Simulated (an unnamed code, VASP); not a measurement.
# Cross-check of KCl (Fm-3m) between VASP and the unnamed code, part 2 of 2

One calculation is typed for both programs; each brings its own data sets. How far apart do they land? The cell is taken from a series of runs on this material, whose earlier steps may have relaxed, scaled, displaced or heated it; both programs get it as it stands.

VASP 6.6.1 and the unnamed code.

So far: The structure; the unnamed code: single point, PBE0.

## (3) VASP: single point, PBE0

Level of this step: PBE0; plane waves and PAW (K_sv, Cl) (VASP).

The same cell, functional, mesh and smearing now go to VASP, with its own data sets.

Lines of VASP's logs that name or quote its potential files are left out.

The run reads the wave functions of an earlier VASP run, which isn't shown here.

File INCAR:

```
SYSTEM = KCl
PREC = Accurate
ENCUT = 400
EDIFF = 1E-06
NELM = 100
ISMEAR = -1
SIGMA = 0.01
LREAL = .FALSE.
ALGO = Normal
LHFCALC = .TRUE.
AEXX = 0.25
GGA = PE
LASPH = .TRUE.
NBANDS = 14
PRECFOCK = Fast
LORBIT = 11
LWAVE = .FALSE.
LCHARG = .FALSE.
KPAR = 8
ISIF = 2
```

File POSCAR:

```
KCl
1.0
    0.0000000000      3.1214817200      3.1214817200
    3.1214817200      0.0000000000      3.1214817200
    3.1214817200      3.1214817200      0.0000000000
K Cl
1 1
Direct
    0.0000000000      0.0000000000      0.0000000000
    0.5000000000      0.5000000000      0.5000000000
```

File KPOINTS:

```
Automatic mesh
0
Gamma
4 4 4
0 0 0
```

PAW data sets: K_sv and Cl (PBE family, release 64).

Started as:

```bash
$ mpirun -np 8 vasp_std
```

Numbers of over 12 decimals in the logs are rounded to 6 here.

The log of the run:

```text
[banner, memory and clock lines left out]
running    8 mpi-ranks, on    1 nodes
 distrk:  each k-point on    1 cores,    8 groups
 distr:  one band on    1 cores,    1 groups

 POSCAR found type information on POSCAR K Cl
 POSCAR found :  2 types and       2 ions
|                                                                             |
|           W    W    AA    RRRRR   N    N  II  N    N   GGGG   !!!           |
|           W    W   A  A   R    R  NN   N  II  NN   N  G    G  !!!           |
|           W    W  A    A  R    R  N N  N  II  N N  N  G       !!!           |
|           W WW W  AAAAAA  RRRRR   N  N N  II  N  N N  G  GGG   !            |
|           WW  WW  A    A  R   R   N   NN  II  N   NN  G    G                |
|           W    W  A    A  R    R  N    N  II  N    N   GGGG   !!!           |
|                                                                             |
|     For optimal performance we recommend to set                             |
|       NCORE = 2 up to number-of-cores-per-socket                            |
|     NCORE specifies how many cores store one orbital (NPAR=cpu/NCORE).      |
|     This setting can greatly improve the performance of VASP for DFT.       |
|     The default, NCORE=1 might be grossly inefficient on modern             |
|     multi-core architectures or massively parallel machines. Do your        |
|     Unfortunately you need to use the default for GW and RPA                |
|     calculations (for HF NCORE is supported but not extensively tested      |
|     yet).                                                                   |
|                                                                             |

 LDA part: xc-table for (Slater+PW92), standard interpolation
 found WAVECAR, reading the header
 POSCAR, INCAR and KPOINTS ok, starting setup
 FFT: planning ... GRIDC
 FFT: planning ... GRID_SOFT
 FFT: planning ... GRID
 reading WAVECAR
 the WAVECAR file was read successfully
 initial charge from wavefunction
 entering main loop
       N       E                     dE             d eps       ncg     rms          rms(c)
DAV:   1    -0.838416088366E+01   -0.83842E+01   -0.11507E-01   242   0.369E+00    0.118E+00
DAV:   2    -0.838622097394E+01   -0.20601E-02   -0.61873E-03   298   0.605E-01    0.710E-01
DAV:   3    -0.838605863513E+01    0.16234E-03   -0.50438E-04   300   0.185E-01    0.404E-01
DAV:   4    -0.838601806255E+01    0.40573E-04   -0.10499E-04   318   0.847E-02    0.230E-01
DAV:   5    -0.838601165168E+01    0.64109E-05   -0.19759E-05   318   0.358E-02    0.132E-01
DAV:   6    -0.838600982020E+01    0.18315E-05   -0.39333E-06   310   0.162E-02    0.771E-02
DAV:   7    -0.838600938797E+01    0.43223E-06   -0.12323E-06   196   0.100E-02
   1 F= -.83860094E+01 E0= -.83860094E+01  d E =-.785863E-13
```

Parts of OUTCAR (step 3):

```text
ion  position               nearest neighbor table
   1  0.000  0.000  0.000-   2 3.12   2 3.12   2 3.12   2 3.12   2 3.12   2 3.12
   2  0.500  0.500  0.500-   1 3.12   1 3.12   1 3.12   1 3.12   1 3.12   1 3.12

  LATTYP: Found a face centered cubic cell.
 ALAT       =     6.2429634400

 Subroutine GETGRP returns: Found 48 space group operations
 (whereof 48 operations were pure point group operations)

The static configuration has the point symmetry O_h .

 Found      8 irreducible k-points:

   k-points           NKPTS =      8   k-points in BZ     NKDIM =     64   number of bands    NBANDS=     14

   dimension x,y,z NGX =    30 NGY =   30 NGZ =   30
   dimension x,y,z NGXF=    60 NGYF=   60 NGZF=   60

   ENCUT  =  400.0 eV  29.40 Ry    5.42 a.u.   7.20  7.20  7.20*2*pi/ulx,y,z

   NELECT =      16.0000    total number of electrons

 k-points in reciprocal lattice and weights: Automatic mesh
   0.00000000  0.00000000  0.00000000       0.016
   0.25000000  0.00000000  0.00000000       0.125
   0.50000000  0.00000000  0.00000000       0.062
   0.25000000  0.25000000  0.00000000       0.094
   0.50000000  0.25000000  0.00000000       0.375
  -0.25000000  0.25000000  0.00000000       0.188
   0.50000000  0.50000000  0.00000000       0.047
  -0.25000000  0.50000000  0.25000000       0.094

  exchange ACFDT corr.  =         0.00000000  see jH, gK, PRB 81, 115126

 average (electrostatic) potential at core
       1 -30.9674       2 -89.9842

 E-fermi :  -2.8780

 k-point     1 :       0.0000    0.0000    0.0000
  band No.  band energies     occupation
    ...
      4     -14.4651      2.00000
      5     -14.4651      2.00000
      6      -3.1432      2.00000
      7      -3.1432      2.00000
      8      -3.1432      2.00000
      9       4.1947      0.00000
     10       7.5729      0.00000
     11       7.5729      0.00000
     12       7.5729      0.00000
     13       8.5963      0.00000
    ...

 k-point     2 :       0.2500    0.0000    0.0000
  band No.  band energies     occupation
    ...
      4     -14.4689      2.00000
      5     -14.3414      2.00000
      6      -3.7803      2.00000
      7      -3.3299      2.00000
      8      -3.3299      2.00000
      9       5.5052      0.00000
     10       7.2914      0.00000
     11       8.3964      0.00000
     12       8.3964      0.00000
     13       9.4710      0.00000
    ...

 k-point     3 :       0.5000    0.0000    0.0000
  band No.  band energies     occupation
    ...
      4     -14.4725      2.00000
      5     -14.2247      2.00000
      6      -4.3055      2.00000
      7      -3.5053      2.00000
      8      -3.5053      2.00000
      9       6.5908      0.00000
     10       7.8409      0.00000
     11      10.0542      0.00000
     12      10.0542      0.00000
     13      10.6292      0.00000
    ...

  Total        0.3499990      0.3499990      0.3499990     -0.0000000     -0.0000000      0.0000000
  in kB        9.2186018      9.2186018      9.2186018     -0.0000000     -0.0000000      0.0000000
  external PRESSURE =       9.2186018 kB  Pullay stress =       0.0000000 kB

  energy-cutoff  :      400.00
  volume of cell :       60.83
      direct lattice vectors                 reciprocal lattice vectors
     0.000000000  3.121481720  3.121481720    -0.160180339  0.160180339  0.160180339
     3.121481720  0.000000000  3.121481720     0.160180339 -0.160180339  0.160180339
     3.121481720  3.121481720  0.000000000     0.160180339  0.160180339 -0.160180339

 POSITION                                       TOTAL-FORCE (eV/Angst)
 -----------------------------------------------------------------------------------
      0.00000      0.00000      0.00000         0.000000      0.000000      0.000000
      3.12148      3.12148      3.12148        -0.000000     -0.000000     -0.000000
 -----------------------------------------------------------------------------------
    total drift:                               -0.000000     -0.000000     -0.000000

  FREE ENERGIE OF THE ION-ELECTRON SYSTEM (eV)
  ---------------------------------------------------
  free  energy   TOTEN  =        -8.3860093880 eV

  energy  without entropy=       -8.3860093880  energy(sigma->0) =       -8.38600939

 total charge
# of ion       s       p       d       tot
------------------------------------------
    1        1.958   5.626   0.021   7.606
    2        1.581   3.594   0.000   5.175
--------------------------------------------------
tot          3.539   9.220   0.021  12.780

[... 3 further parts left out ...]
```

The k-mesh is coarse for unscreened exact exchange, which converges slowly with it.

## (4) Differences

Known differences besides the potentials themselves: exact exchange at q = 0 is treated differently, which shows on coarse meshes; VASP keeps PBE cores, the unnamed code makes them for the functional; the cutoff is 420 eV in the unnamed code and 400 eV in VASP; VASP takes a coarser grid for exact exchange (PRECFOCK = Fast). Total energies have different zeros and are not compared.

Compared:

```csv
quantity,unnamed code,VASP,difference
gap on the k mesh (eV),7.328,7.338,-0.010
```

A gap on the mesh is an upper bound, since the band edges may lie between its points.

## (5) Outcome

| Item | Value |
| --- | --- |
| difference in gap on the k mesh (single point, PBE0) | -0.0099 eV |

In words: The difference in gap on the k mesh is -0.0099 eV (single point, PBE0), within the 0.08 eV picked in this series as the mark of a large difference. Such differences can come from data sets, numerical settings and the points named under the comparisons, not from the functional's error against experiment.

[Lines on the potential files, build, host, timing and source positions are cut from VASP's logs without a mark.]

[Logs are printed without paths, hosts, clocks, repeated set-up lines and the standing remarks that a program may print on its own settings, such as how far it seeks lower states.]

[Hosts, paths, dates, database ids (printed as entryN), source tags and the programs' standing remarks are cut or masked in the printed files.]

[VASP runs that did not converge can be left out without a line of their own.]
